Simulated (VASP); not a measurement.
Write the native input for VASP 6.6.1 that does the following.

```yaml
Task: relaxation of shape and atoms at fixed volume
Functional: PBE
Potentials_or_basis: VASP PAW PBE potentials, release 64 (Rh_pv, Si, Th)
Cutoff: 600 eV
k_mesh: 8 × 8 × 8
Occupations: gaussian, width 0.05 eV
Spin: no spin polarisation
Dipole_correction: no
Further_INCAR_settings: ALGO = Fast; EDIFF = 1e-06; IBRION = 2; EDIFFG = -0.01; NSW = 60; ISIF = 4
```

The structure of ThSi3Rh lies in POSCAR:

```
ThSi3Rh
1.0
   -2.1412767329      2.1412767329      4.8247699063
    2.1412767329     -2.1412767329      4.8247699063
    2.1412767329      2.1412767329     -4.8247699063
Rh Si Th
1 3 1
Direct
    0.6556306941      0.6556306941      0.0000000000
    0.4089051071      0.4089051071      0.0000000000
    0.2644529503      0.7644529503      0.5000000000
    0.7644529503      0.2644529503      0.5000000000
    1.0005583081      1.0005583081      0.0000000000
```

The cell comes from a database or a generator and needn't be the stable form of this composition.

One way to write it, as run:

INCAR

```
PREC = Accurate
ENCUT = 600
EDIFF = 1E-6
ISMEAR = 0
SIGMA = 0.05
LREAL = F
LASPH = T
NELM = 100
ALGO = Fast
ISIF = 4
LWAVE = F
LCHARG = F
GGA = PE
IBRION = 2
NSW = 60
EDIFFG = -0.01
```

KPOINTS

```
Automatic mesh
0
Gamma
  8 8 8
```

Potentials or basis: VASP PAW PBE potentials, release 64 (Rh_pv, Si, Th).

Command:

```console
$ cat potpaw_PBE.64/Rh_pv/POTCAR potpaw_PBE.64/Si/POTCAR potpaw_PBE.64/Th/POTCAR > POTCAR
$ mpirun -np 1 vasp_std > vasp.out
```

Results of the run:

The energy gained by relaxing is 0.1 meV/atom. The ionic steps are 5 and the pressure after relaxing is 0.0 GPa. The largest force after relaxing is 0.008 eV/Å and the band gap on the k mesh is none (metal or under the smearing width).

Caveat: spin-orbit coupling is left out, which moves the levels of the heavy elements.

Run time: 6.1 min on 1 thread of Intel(R) Xeon(R) 6975P-C (Granite Rapids), with other jobs on the host, peak memory 0.48 GiB.
